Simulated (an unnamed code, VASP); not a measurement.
# Cross-check of Sn24O47 (V_O hop (2.9 A)) between VASP and the unnamed code

One calculation is typed for both programs; each brings its own data sets. How far apart do they land? The cell is taken from a series of runs on this material, whose earlier steps may have relaxed, scaled, displaced or heated it; both programs get it as it stands.

Method: plane waves, with VASP 6.6.1 beside it; r2SCAN, in the unnamed code.

### 1. Starting point

The cell holds 71 atoms: 24 Sn and 47 O. Cell: a = 9.537 Å, b = 9.537 Å, c = 9.637 Å, α = 90.0°, β = 90.0°, γ = 90.0°. It derives from SnO2 (SnO2 (P4_2/mnm)). Nearest the centre at fractional (0.375, 0.472, 0.417): O32 at 0.34 Å, Sn22 at 1.64 Å, Sn3 at 2.42 Å, O52 at 2.47 Å, O38 at 2.67 Å, Sn24 at 2.77 Å, O36 at 2.83 Å, O42 at 2.93 Å. The cell carries charge +2.

### 2. VASP: single point, r2SCAN

A single point takes one fixed geometry, so differences don't come from the geometry; what else differs is listed under the comparison.

Lines of VASP's logs that name or quote its potential files are left out.

Contents of INCAR:

```
SYSTEM = Sn24O47
PREC = Accurate
ENCUT = 580
EDIFF = 1E-06
NELM = 120
ISMEAR = 0
SIGMA = 0.01
LREAL = Auto
ALGO = Normal
METAGGA = R2SCAN
LASPH = .TRUE.
NELECT = 616
NBANDS = 360
LORBIT = 11
LWAVE = .FALSE.
LCHARG = .FALSE.
ISIF = 2
ISYM = 0
GGA_COMPAT = .FALSE.
EFERMI = MIDGAP
LMIXTAU = .TRUE.
NCORE = 2
```

Contents of POSCAR:

```
Sn24O47
1.0
    9.5368018790      0.0000000000      0.0000000000
    0.0000000000      9.5368018790      0.0000000000
    0.0000000000      0.0000000000      9.6372846376
Sn O
24 47
Direct
    0.2364617774      0.2391024820      0.1537735530
    0.0000434287      0.9896322107      0.9975451483
    0.2548115694      0.2675611552      0.5065614941
    0.0009016615      0.0037752188      0.3312933226
    0.2461355447      0.2469461526      0.8329437020
    0.9997561667      0.0037231190      0.6671275762
    0.2527294509      0.7465497040      0.1655647107
    0.9993012440      0.5014578677      0.9995198673
    0.2350503545      0.7562978623      0.4969376119
    0.9969482475      0.5002529089      0.3337375396
    0.2540264011      0.7475830761      0.8300397676
    0.9959970457      0.5000086504      0.6675045261
    0.7527017420      0.2455302101      0.1657113228
    0.4998023927      0.9992985544      0.9988913787
    0.7539036914      0.2481637360      0.5003089168
    0.4997436829      0.0009835621      0.3339361367
    0.7535176512      0.2463786868      0.8352264226
    0.4986583727      0.0029483627      0.6648349941
    0.7495492443      0.7523194304      0.1651547631
    0.4967260422      0.4983634324      0.9985599312
    0.7529377829      0.7559880561      0.5001928301
    0.5187945608      0.4992288761      0.3265709155
    0.7442429590      0.7480327409      0.8314052118
    0.5102069440      0.4853105913      0.6704488058
    0.1034416950      0.4067427036      0.1686482445
    0.4005714432      0.1002726248      0.1686356495
    0.1464397929      0.1470801604      0.9924970148
    0.3439879560      0.3420784670      0.0012983873
    0.0860975053      0.3989761975      0.5011318668
    0.4042577085      0.1081714722      0.4961004599
    0.1652452083      0.1686977686      0.3365137437
    0.3513894791      0.4669156408      0.4425126231
    0.0970783550      0.4050676573      0.8334089022
    0.3979195656      0.0909615815      0.8331524275
    0.1533956026      0.1569868763      0.6634923917
    0.3559882206      0.3403958065      0.6792188704
    0.1059654342      0.9086898003      0.1685081815
    0.4024344343      0.5895415082      0.1668689344
    0.1531553350      0.6543711079      0.9980597483
    0.3498628706      0.8427476864      0.9992454749
    0.0957336746      0.9116409419      0.4981657041
    0.1462109397      0.6582337282      0.3318462504
    0.3546782597      0.8343710015      0.3380351334
    0.1003548500      0.9003927006      0.8282473626
    0.4047884974      0.5917890122      0.8274618801
    0.1590743393      0.6467077016      0.6613286743
    0.3518532857      0.8380974962      0.6569587471
    0.5914910063      0.3927215723      0.1639887031
    0.9106286298      0.0978756155      0.1644642421
    0.6549824831      0.1495047214      0.0002254482
    0.8495639029      0.3450139142      0.0017172844
    0.6128273409      0.4121014266      0.5000909712
    0.9051703105      0.0975024210      0.4978393796
    0.6527752281      0.1549662367      0.3333334932
    0.8456384899      0.3469303923      0.3309236353
    0.6026371913      0.4012939229      0.8392831352
    0.9038142232      0.0928359549      0.8344179151
    0.6513714586      0.1564931953      0.6669006041
    0.8474258759      0.3443316123      0.6689587129
    0.5950218008      0.9049654637      0.1668876513
    0.9008931366      0.5959438925      0.1666234927
    0.6500768665      0.6524708523      0.0012324087
    0.8453795802      0.8439845017      0.9982043652
    0.5985461937      0.9084520763      0.4997800045
    0.9018725347      0.5995229790      0.5002915349
    0.6493270585      0.6616716676      0.3350009227
    0.8482717860      0.8489058527      0.3307775607
    0.5950151084      0.9029805648      0.8308586671
    0.9000825963      0.5977340854      0.8323907084
    0.6428793306      0.6554456592      0.6599155792
    0.8471240347      0.8468815193      0.6679001566
```

Contents of KPOINTS:

```
Points of the shifted mesh
1
Reciprocal
 0.2500000000  0.2500000000  0.2500000000 1
```

PAW data sets: Sn_d and O (PBE family, release 64).

Started as:

```sh
> mpirun -np 8 vasp_std
```

Numbers of over 12 decimals in the logs are rounded to 6 here.

The program printed:

```text
[banner, memory and clock lines left out]
running    8 mpi-ranks, on    1 nodes
[...]
|                                                                             |
|               ----> ADVICE to this user running VASP <----                  |
|                                                                             |
|     You enforced a specific xc type in the INCAR file but a different       |
|     [... a line on the potential file left out ...]
|     I HOPE YOU KNOW WHAT YOU ARE DOING!                                     |
|                                                                             |

 LDA part: xc-table for (None), standard interpolation
 POSCAR, INCAR and KPOINTS ok, starting setup
[...]
entering main loop
       N       E                     dE             d eps       ncg     rms          rms(c)
DAV:   1     0.141714027123E+05    0.14171E+05   -0.25036E+05   720   0.296E+03
DAV:   2     0.263836302158E+04   -0.11533E+05   -0.11070E+05   720   0.942E+02
DAV:   3    -0.747300827105E+03   -0.33857E+04   -0.32248E+04   752   0.378E+02
DAV:   4    -0.121490820403E+04   -0.46761E+03   -0.45753E+03   840   0.147E+02
DAV:   5    -0.123823167168E+04   -0.23323E+02   -0.23013E+02   872   0.325E+01BRMIX: very serious problems
 the old and the new charge density differ
 old charge density:   618.00000 new  616.00000
    0.529E+01
DAV:   6    -0.109863628812E+04    0.13960E+03   -0.18428E+02  1048   0.702E+01    0.235E+01
DAV:   7    -0.102194012774E+04    0.76696E+02   -0.40985E+01  1008   0.220E+01    0.117E+01
DAV:   8    -0.108046351859E+04   -0.58523E+02   -0.14797E+01   960   0.162E+01    0.553E+00
DAV:   9    -0.100895121712E+04    0.71512E+02   -0.95955E+00   936   0.928E+00    0.278E+00
[...]
DAV:  21    -0.101807302629E+04    0.74459E-05   -0.93862E-06   664   0.110E-02    0.384E-03
DAV:  22    -0.101807304341E+04   -0.17123E-04   -0.86953E-06   616   0.898E-03    0.240E-03
DAV:  23    -0.101807304389E+04   -0.47969E-06   -0.10348E-06   480   0.402E-03
   1 F= -.10180730E+04 E0= -.10180730E+04  d E =0.000000E+00
```

From OUTCAR (step 2):

```text
 POSITION                                       TOTAL-FORCE (eV/Angst)
 -----------------------------------------------------------------------------------
      2.25509      2.28027      1.48196        -0.000177      0.001448     -0.050311
      0.00041      9.43793      9.61363        -0.011694      0.046649     -0.030049
      2.43009      2.55168      4.88188        -0.082244      0.002912      0.070087
      0.00860      0.03600      3.19277        -0.002921     -0.002825      0.045540
      2.34735      2.35508      8.02732         0.004294     -0.008218     -0.020031
      9.53448      0.03551      6.42930         0.001098      0.002722     -0.018387
      2.41023      7.11970      1.59559        -0.015018     -0.021862     -0.013092
      9.53014      4.78230      9.63266        -0.017750      0.007263     -0.009312
      2.24163      7.21266      4.78913        -0.045216      0.042215      0.003548
      9.50770      4.77081      3.21632         0.013716     -0.000883      0.018480
      2.42260      7.12955      7.99933        -0.004646     -0.007058      0.013040
      9.49863      4.76848      6.43293         0.010245     -0.035922     -0.013391
      7.17837      2.34157      1.59701         0.004923     -0.014402     -0.020457
      4.76652      9.53011      9.62660         0.030207     -0.005597     -0.020308
[...]
-----------------------------------------------------------------------------------
    total drift:                                0.029387     -0.002437     -0.018924

  FREE ENERGIE OF THE ION-ELECTRON SYSTEM (eV)
  ---------------------------------------------------
  free  energy   TOTEN  =     -1018.0730438922 eV

  energy  without entropy=    -1018.0730438922  energy(sigma->0) =    -1018.07304389
```

The PAW data sets were made with PBE, which is usual practice but a small mismatch for other functionals.

(Continued in part 2 of 2.)

[Lines on the potential files, build, host, timing and source positions are cut from VASP's logs without a mark.]

[Logs are printed without paths, hosts, clocks, repeated set-up lines and the standing remarks that a program may print on its own settings, such as how far it seeks lower states.]

[Hosts, paths, dates, database ids (printed as entryN), source tags and the programs' standing remarks are cut or masked in the printed files.]

[VASP runs that did not converge can be left out without a line of their own.]
